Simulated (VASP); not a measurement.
# Mg2Ge (Fm-3m) in VASP: single point with HSE06

Aim: the single point of Mg2Ge with HSE06.

Program: VASP 6.6.1. These are calculated values, not measurements. Logs are shortened: lines on timing, memory, paths and dates and some standing lists are left out, and cuts for length are marked.

### Step 1. The cell of the first run

Symmetry: Fm-3m, No. 225, cubic system. The conventional cell has a = 6.369 Å, b = 6.369 Å, c = 6.369 Å, α = 90.00°, β = 90.00°, γ = 90.00°. Mg (site symmetry -43m) has 4 Ge at 2.76 Å and 6 Mg at 3.18 Å within 3.6 Å. Within 3.6 Å of Ge (site symmetry m-3m) lie 8 Mg at 2.76 Å.

### Step 2. Single point, HSE06

Input file POSCAR:

```
Mg2Ge
1.0
    0.0000000000      3.1842959198      3.1842959198
    3.1842959198      0.0000000000      3.1842959198
    3.1842959198      3.1842959198      0.0000000000
Mg Ge
2 1
Direct
    0.7500000000      0.7500000000      0.7500000000
    0.2500000000      0.2500000000      0.2500000000
    0.0000000000      0.0000000000      0.0000000000
```

Input file INCAR.step1:

```
ALGO = Normal ; EDIFF = 1E-5
ENCUT = 520 ; GGA = PE
GGA_COMPAT = False ; ISIF = 2
ISMEAR = 0 ; LASPH = True
LREAL = False ; LUSENCCL = False
LWAVE = True ; NBANDS = 16
NELM = 120 ; PREC = Accurate
SIGMA = 0.02
```

Input file INCAR.step2:

```
ALGO = Normal ; EDIFF = 1E-6
ENCUT = 520 ; GGA = PE
GGA_COMPAT = False ; HFSCREEN = 0.2079
ISIF = 2 ; ISMEAR = 0
ISTART = 1 ; LASPH = True
LCHARG = True ; LELF = True
LHFCALC = True ; LREAL = False
LUSENCCL = False ; LVHAR = True
LWAVE = False ; NBANDS = 16
NELM = 120 ; PREC = Accurate
PRECFOCK = Normal ; SIGMA = 0.02
```

Input file KPOINTS:

```
k-points
0
Gamma
  5 5 5
```

Potentials or basis: VASP PAW PBE potentials, release 64 (Mg, Ge_d).

Launch:

```
$ cat potpaw_PBE.64/Mg/POTCAR potpaw_PBE.64/Ge_d/POTCAR > POTCAR
$ cp INCAR.step1 INCAR
$ mpirun -np 1 vasp_std > vasp.out
$ cp INCAR.step2 INCAR
$ mpirun -np 1 vasp_std > vasp.out
```

OUTCAR:

```text
EDIFF = 1E-6
   ENCUT = 520
   GGA = PE
   HFSCREEN = 0.2079
   ISIF = 2
   ISMEAR = 0
   ISTART = 1
   LASPH = True
   LHFCALC = True
   LREAL = False
   NELM = 120
   PREC = Accurate
   PRECFOCK = Normal

 ion  position               nearest neighbor table
   1  0.750  0.750  0.750-   3 2.76   3 2.76   3 2.76   3 2.76   2 3.18   2 3.18   2 3.18   2 3.18
                             2 3.18   2 3.18
   2  0.250  0.250  0.250-   3 2.76   3 2.76   3 2.76   3 2.76   1 3.18   1 3.18   1 3.18   1 3.18
                             1 3.18   1 3.18
   3  0.000  0.000  0.000-   1 2.76   1 2.76   1 2.76   1 2.76   2 2.76   2 2.76   2 2.76   2 2.76

  LATTYP: Found a face centered cubic cell.
 ALAT       =     6.3685918396

  Lattice vectors:

 A1 = (   0.0000000000,   3.1842959198,   3.1842959198)
 A2 = (   3.1842959198,   0.0000000000,   3.1842959198)
 A3 = (   3.1842959198,   3.1842959198,   0.0000000000)

Analysis of symmetry for initial positions (statically):
=====================================================================
 Subroutine PRICEL returns:
 Original cell was already a primitive cell.

 Routine SETGRP: Setting up the symmetry group for a
 face centered cubic supercell.

 Subroutine GETGRP returns: Found 48 space group operations
 (whereof 48 operations were pure point group operations)
 out of a pool of 48 trial point group operations.

The static configuration has the point symmetry O_h .

Analysis of symmetry for dynamics (positions and initial velocities):
=====================================================================
 Subroutine PRICEL returns:
 Original cell was already a primitive cell.

 Routine SETGRP: Setting up the symmetry group for a
 face centered cubic supercell.

 Subroutine GETGRP returns: Found 48 space group operations
 (whereof 48 operations were pure point group operations)
 out of a pool of 48 trial point group operations.

The dynamic configuration has the point symmetry O_h .

 Subroutine INISYM returns: Found 48 space group operations
 (whereof 48 operations are pure point group operations),
 and found     1 'primitive' translations

----------------------------------------------------------------------------------------

                                     Primitive cell

  volume of cell :      64.5759

  direct lattice vectors                    reciprocal lattice vectors
     0.000000000  3.184295920  3.184295920    -0.157020582  0.157020582  0.157020582
     3.184295920  0.000000000  3.184295920     0.157020582 -0.157020582  0.157020582
     3.184295920  3.184295920  0.000000000     0.157020582  0.157020582 -0.157020582

  length of vectors
     4.503274476  4.503274476  4.503274476     0.271967627  0.271967627  0.271967627

  position of ions in fractional coordinates (direct lattice)
     0.750000000  0.750000000  0.750000000
     0.250000000  0.250000000  0.250000000
     0.000000000  0.000000000  0.000000000

  ion indices of the primitive-cell ions
   primitive index   ion index
                 1           1
                 2           2
                 3           3

----------------------------------------------------------------------------------------

 KPOINTS: k-points

Automatic generation of k-mesh.
 Grid dimensions read from file:
 generate k-points for:    5    5    5

 Generating k-lattice:

  Cartesian coordinates                     Fractional coordinates (reciprocal lattice)
    -0.031404116  0.031404116  0.031404116     0.200000000  0.000000000  0.000000000
     0.031404116 -0.031404116  0.031404116     0.000000000  0.200000000  0.000000000
     0.031404116  0.031404116 -0.031404116     0.000000000  0.000000000  0.200000000

  Length of vectors
     0.054393525  0.054393525  0.054393525

  Shift w.r.t. Gamma in fractional coordinates (k-lattice)
     0.000000000  0.000000000  0.000000000

 Subroutine IBZKPT returns following result:
 ===========================================

 Found     10 irreducible k-points:

 Following reciprocal coordinates:
            Coordinates               Weight
  0.000000  0.000000  0.000000      1.000000
  0.200000  0.000000  0.000000      8.000000
  0.400000  0.000000  0.000000      8.000000
  0.200000  0.200000  0.000000      6.000000
  0.400000  0.200000  0.000000     24.000000
 -0.400000  0.200000  0.000000     24.000000
 -0.200000  0.200000  0.000000     12.000000
  0.400000  0.400000  0.000000      6.000000
 -0.400000  0.400000  0.000000     12.000000
 -0.400000  0.400000  0.200000     24.000000
   k-points           NKPTS =     10   k-points in BZ     NKDIM =    125   number of bands    NBANDS=     16
   number of dos      NEDOS =    301   number of ions     NIONS =      3
   total plane-waves  NPLWV =  46656
   dimension x,y,z NGX =    36 NGY =   36 NGZ =   36
   dimension x,y,z NGXF=    72 NGYF=   72 NGZF=   72
   ions per type =               2   1
   NGX,Y,Z   is equivalent  to a cutoff of  13.29, 13.29, 13.29 a.u.
   NGXF,Y,Z  is equivalent  to a cutoff of  26.58, 26.58, 26.58 a.u.
 SYSTEM =  unknown system
   PREC   = accura    normal or accurate (medium, high low for compatibility)
   ISTART =      1    job   : 0-new  1-cont  2-samecut
   ICHARG =      0    charge: 1-file 2-atom 10-const
   ISPIN  =      1    spin polarized calculation?
   LNONCOLLINEAR =      F non collinear calculations
   LSORBIT =      F    spin-orbit coupling
   LASPH  =      T    aspherical Exc in radial PAW
   ENCUT  =  520.0 eV  38.22 Ry    6.18 a.u.   8.37  8.37  8.37*2*pi/ulx,y,z
   NELM   =    120;   NELMIN=  2; NELMDL=  0     # of ELM steps
   EDIFF  = 0.1E-05   stopping-criterion for ELM
   LREAL  =      F    real-space projection
   EDIFFG = 0.1E-04   stopping-criterion for IOM
   NSW    =      0    number of steps for IOM
   IBRION =     -1    ionic relax: 0-MD 1-quasi-New 2-CG
   NFREE  =      0    steps in history (QN), initial steepest desc. (CG)
   ISIF   =      2    stress and relaxation
   ISYM   =      3    0-nonsym 1-usesym 2-fastsym
   POTIM  = 0.5000    time-step for ionic-motion
   TEBEG  =    0.0;   TEEND  =   0.0 temperature during run
   PSTRESS=    0.0 pullay stress
   NELECT =      18.0000    total number of electrons
   NUPDOWN=      -1.0000    fix difference up-down
   EMIN   =  10.00;   EMAX   =-10.00  energy-range for DOS
   EFERMI =   0.00;   METHOD = LEGACY
   ISMEAR =     0;   SIGMA  =   0.02  broadening in eV -4-tet -1-fermi 0-gaus
   EFERMI_NEDOS =   21; number of points for ismear=-14 and -15
   IALGO  =     38    algorithm
   IMIX   =      1    mixing-type and parameters
     AMIX     =   0.40;   BMIX     =  1.00
     AMIX_MAG =   1.60;   BMIX_MAG =  1.00
  volume/ion in A,a.u.               =      21.53       145.26
  Fermi-wavevector in a.u.,A,eV,Ry     =   1.069405  2.020883 15.559993  1.143627
  Thomas-Fermi vector in A             =   2.205083
   LORBIT       =      0    0 simple, 1 ext, 2 COOP (PROOUT), +10 PAW based schemes
   GGA     = PE    functional components
   LHFCALC =     T    Hartree Fock is set to
   PRECFOCK=normal    Normal, Fast or Accurate (Low or Medium for compatibility)
   ENCUT4O =  -1.0   cutoff for four orbital integrals eV
   NKREDX  =     1    reduce k-point grid by
   NKREDY  =     1    reduce k-point grid by
   NKREDZ  =     1    reduce k-point grid by
   AEXX    =    0.2500 exact exchange contribution
   HFSCREEN=    0.2079 screening length (either q_TF or 0.3 A-1)
   HFSCREENC=   0.2079 screening length for correlation (either q_TF or 0.3 A-1)
   ENCUTFOCK=  -1.0 apply spherical cutoff to Coloumb kernel
   IVDW    =     0    specifies the selected vdW correction
   LEPSILON=     F    determine dielectric tensor
   LRPA    =     F    only Hartree local field effects (RPA)
 non-spin polarized calculation
 Gauss-broadening in eV      SIGMA  =   0.02
  energy-cutoff  :      520.00
  volume of cell :       64.58
 maximum number of plane-waves:      1807
 NGX is ok and might be reduce to    36
  NGX = 28; NGY = 28; NGZ = 28

 number of electron      18.0000007 magnetization

 Free energy of the ion-electron system (eV)
  ---------------------------------------------------
  ext. energy  EPLUGINS =         0.00000000
  ---------------------------------------------------
  free energy    TOTEN  =        -9.30698299 eV

  energy without entropy =       -9.30698299  energy(sigma->0) =       -9.30698299

 E-fermi :   3.4857     XC(G=0):  -7.5831

 val. band max:        3.3168510295   @ k =   0.0000   0.0000   0.0000
 cond. band min:       4.1154539316   @ k =   0.4000   0.4000   0.0000
 fundamental gap:      0.7986029022
 Fermi energy:         3.4857043556

 k-point     1 :       0.0000    0.0000    0.0000
  band No.  band energies     occupation
      1     -23.4377      2.00000
      2     -23.4377      2.00000
      3     -23.4377      2.00000
      4     -23.4235      2.00000
      5     -23.4235      2.00000
      6      -7.5502      2.00000
[... 8 lines left out ...]
     15      10.1723      0.00000
     16      10.4408      0.00000

 k-point     2 :       0.2000    0.0000    0.0000
  band No.  band energies     occupation
      1     -23.4376      2.00000
      2     -23.4373      2.00000
      3     -23.4373      2.00000
      4     -23.4234      2.00000
      5     -23.4234      2.00000
      6      -7.1788      2.00000
[... 8 lines left out ...]
     15       9.1165      0.00000
     16      10.2365      0.00000

 k-point     3 :       0.4000    0.0000    0.0000
  band No.  band energies     occupation
      1     -23.4374      2.00000
      2     -23.4367      2.00000
      3     -23.4367      2.00000
      4     -23.4232      2.00000
      5     -23.4232      2.00000
      6      -6.3264      2.00000
[... 8 lines left out ...]
     15      11.0422      0.00000
     16      11.6933      0.00000

 k-point     4 :       0.2000    0.2000    0.0000
  band No.  band energies     occupation
      1     -23.4380      2.00000
      2     -23.4369      2.00000
      3     -23.4369      2.00000
      4     -23.4237      2.00000
      5     -23.4231      2.00000
      6      -7.0533      2.00000
[... 8 lines left out ...]
     15      10.7639      0.00000
     16      12.2130      0.00000

 k-point     5 :       0.4000    0.2000    0.0000
  band No.  band energies     occupation
      1     -23.4379      2.00000
      2     -23.4365      2.00000
      3     -23.4363      2.00000
      4     -23.4236      2.00000
      5     -23.4229      2.00000
      6      -6.3297      2.00000
[... 8 lines left out ...]
     15      12.0929      0.00000
     16      12.2952      0.00000

 k-point     6 :      -0.4000    0.2000    0.0000
  band No.  band energies     occupation
      1     -23.4372      2.00000
      2     -23.4367      2.00000
      3     -23.4363      2.00000
      4     -23.4234      2.00000
      5     -23.4231      2.00000
      6      -5.9173      2.00000
[... 8 lines left out ...]
     15      10.7283      0.00000
     16      12.0178      0.00000

 k-point     7 :      -0.2000    0.2000    0.0000
  band No.  band energies     occupation
      1     -23.4374      2.00000
      2     -23.4369      2.00000
      3     -23.4368      2.00000
      4     -23.4234      2.00000
      5     -23.4232      2.00000
      6      -6.6233      2.00000
[... 8 lines left out ...]
     15      12.1980      0.00000
     16      12.2723      0.00000

 k-point     8 :       0.4000    0.4000    0.0000
  band No.  band energies     occupation
      1     -23.4386      2.00000
      2     -23.4357      2.00000
      3     -23.4357      2.00000
      4     -23.4240      2.00000
      5     -23.4225      2.00000
      6      -5.8823      2.00000
[... 8 lines left out ...]
     15      12.4360      0.00000
     16      14.7642      0.00000

 k-point     9 :      -0.4000    0.4000    0.0000
  band No.  band energies     occupation
      1     -23.4381      2.00000
      2     -23.4359      2.00000
      3     -23.4357      2.00000
      4     -23.4238      2.00000
      5     -23.4226      2.00000
      6      -5.5752      2.00000
[... 8 lines left out ...]
     15      11.2898      0.00000
     16      15.0843      0.00000

 k-point    10 :      -0.4000    0.4000    0.2000
  band No.  band energies     occupation
      1     -23.4375      2.00000
      2     -23.4367      2.00000
      3     -23.4358      2.00000
      4     -23.4236      2.00000
      5     -23.4228      2.00000
      6      -5.7312      2.00000
[... 8 lines left out ...]
     15      11.6438      0.00000
     16      14.3442      0.00000

------------------------ aborting loop because EDIFF is reached ----------------------------------------

  FORCE on cell =-STRESS in cart. coord.  units (eV):
  Direction    XX          YY          ZZ          XY          YZ          ZX
  --------------------------------------------------------------------------------------
  -------------------------------------------------------------------------------------
  Total        0.0546517      0.0546517      0.0546517      0.0000000     -0.0000000      0.0000000
  in kB        1.3559514      1.3559514      1.3559514      0.0000000     -0.0000000      0.0000000
  external PRESSURE =       1.3559514 kB  Pullay stress =       0.0000000 kB

 VOLUME and BASIS-vectors are now :
 -----------------------------------------------------------------------------
  energy-cutoff  :      520.00
  volume of cell :       64.58
      direct lattice vectors                 reciprocal lattice vectors
     0.000000000  3.184295920  3.184295920    -0.157020582  0.157020582  0.157020582
     3.184295920  0.000000000  3.184295920     0.157020582 -0.157020582  0.157020582
     3.184295920  3.184295920  0.000000000     0.157020582  0.157020582 -0.157020582

 POSITION                                       TOTAL-FORCE (eV/Angst)
 -----------------------------------------------------------------------------------
      4.77644      4.77644      4.77644         0.000000      0.000000      0.000000
      1.59215      1.59215      1.59215        -0.000000     -0.000000     -0.000000
      0.00000      0.00000      0.00000         0.000000     -0.000000     -0.000000
 -----------------------------------------------------------------------------------
    total drift:                               -0.000096     -0.000015     -0.000032

  FREE ENERGIE OF THE ION-ELECTRON SYSTEM (eV)
  ---------------------------------------------------
  free  energy   TOTEN  =        -9.3069829917 eV

  energy  without entropy=       -9.3069829917  energy(sigma->0) =       -9.30698299
```

Wall time 20 min (1 × NVIDIA H100 80GB with 1 thread of AMD EPYC 7R13 (Zen 3), shared host); peak memory 1.2 GiB.

What came out:

| Property | Result |
| --- | --- |
| Free energy | -9.3070 eV |
| Pressure | 0.1 GPa |
| Band gap on the k mesh | 0.80 eV (least direct gap 1.74 eV) |

Caveat: the PAW data sets were made with another functional, which shifts forces and pressure a little; an odd mesh through Γ misses points on the zone boundary, where band edges can lie.
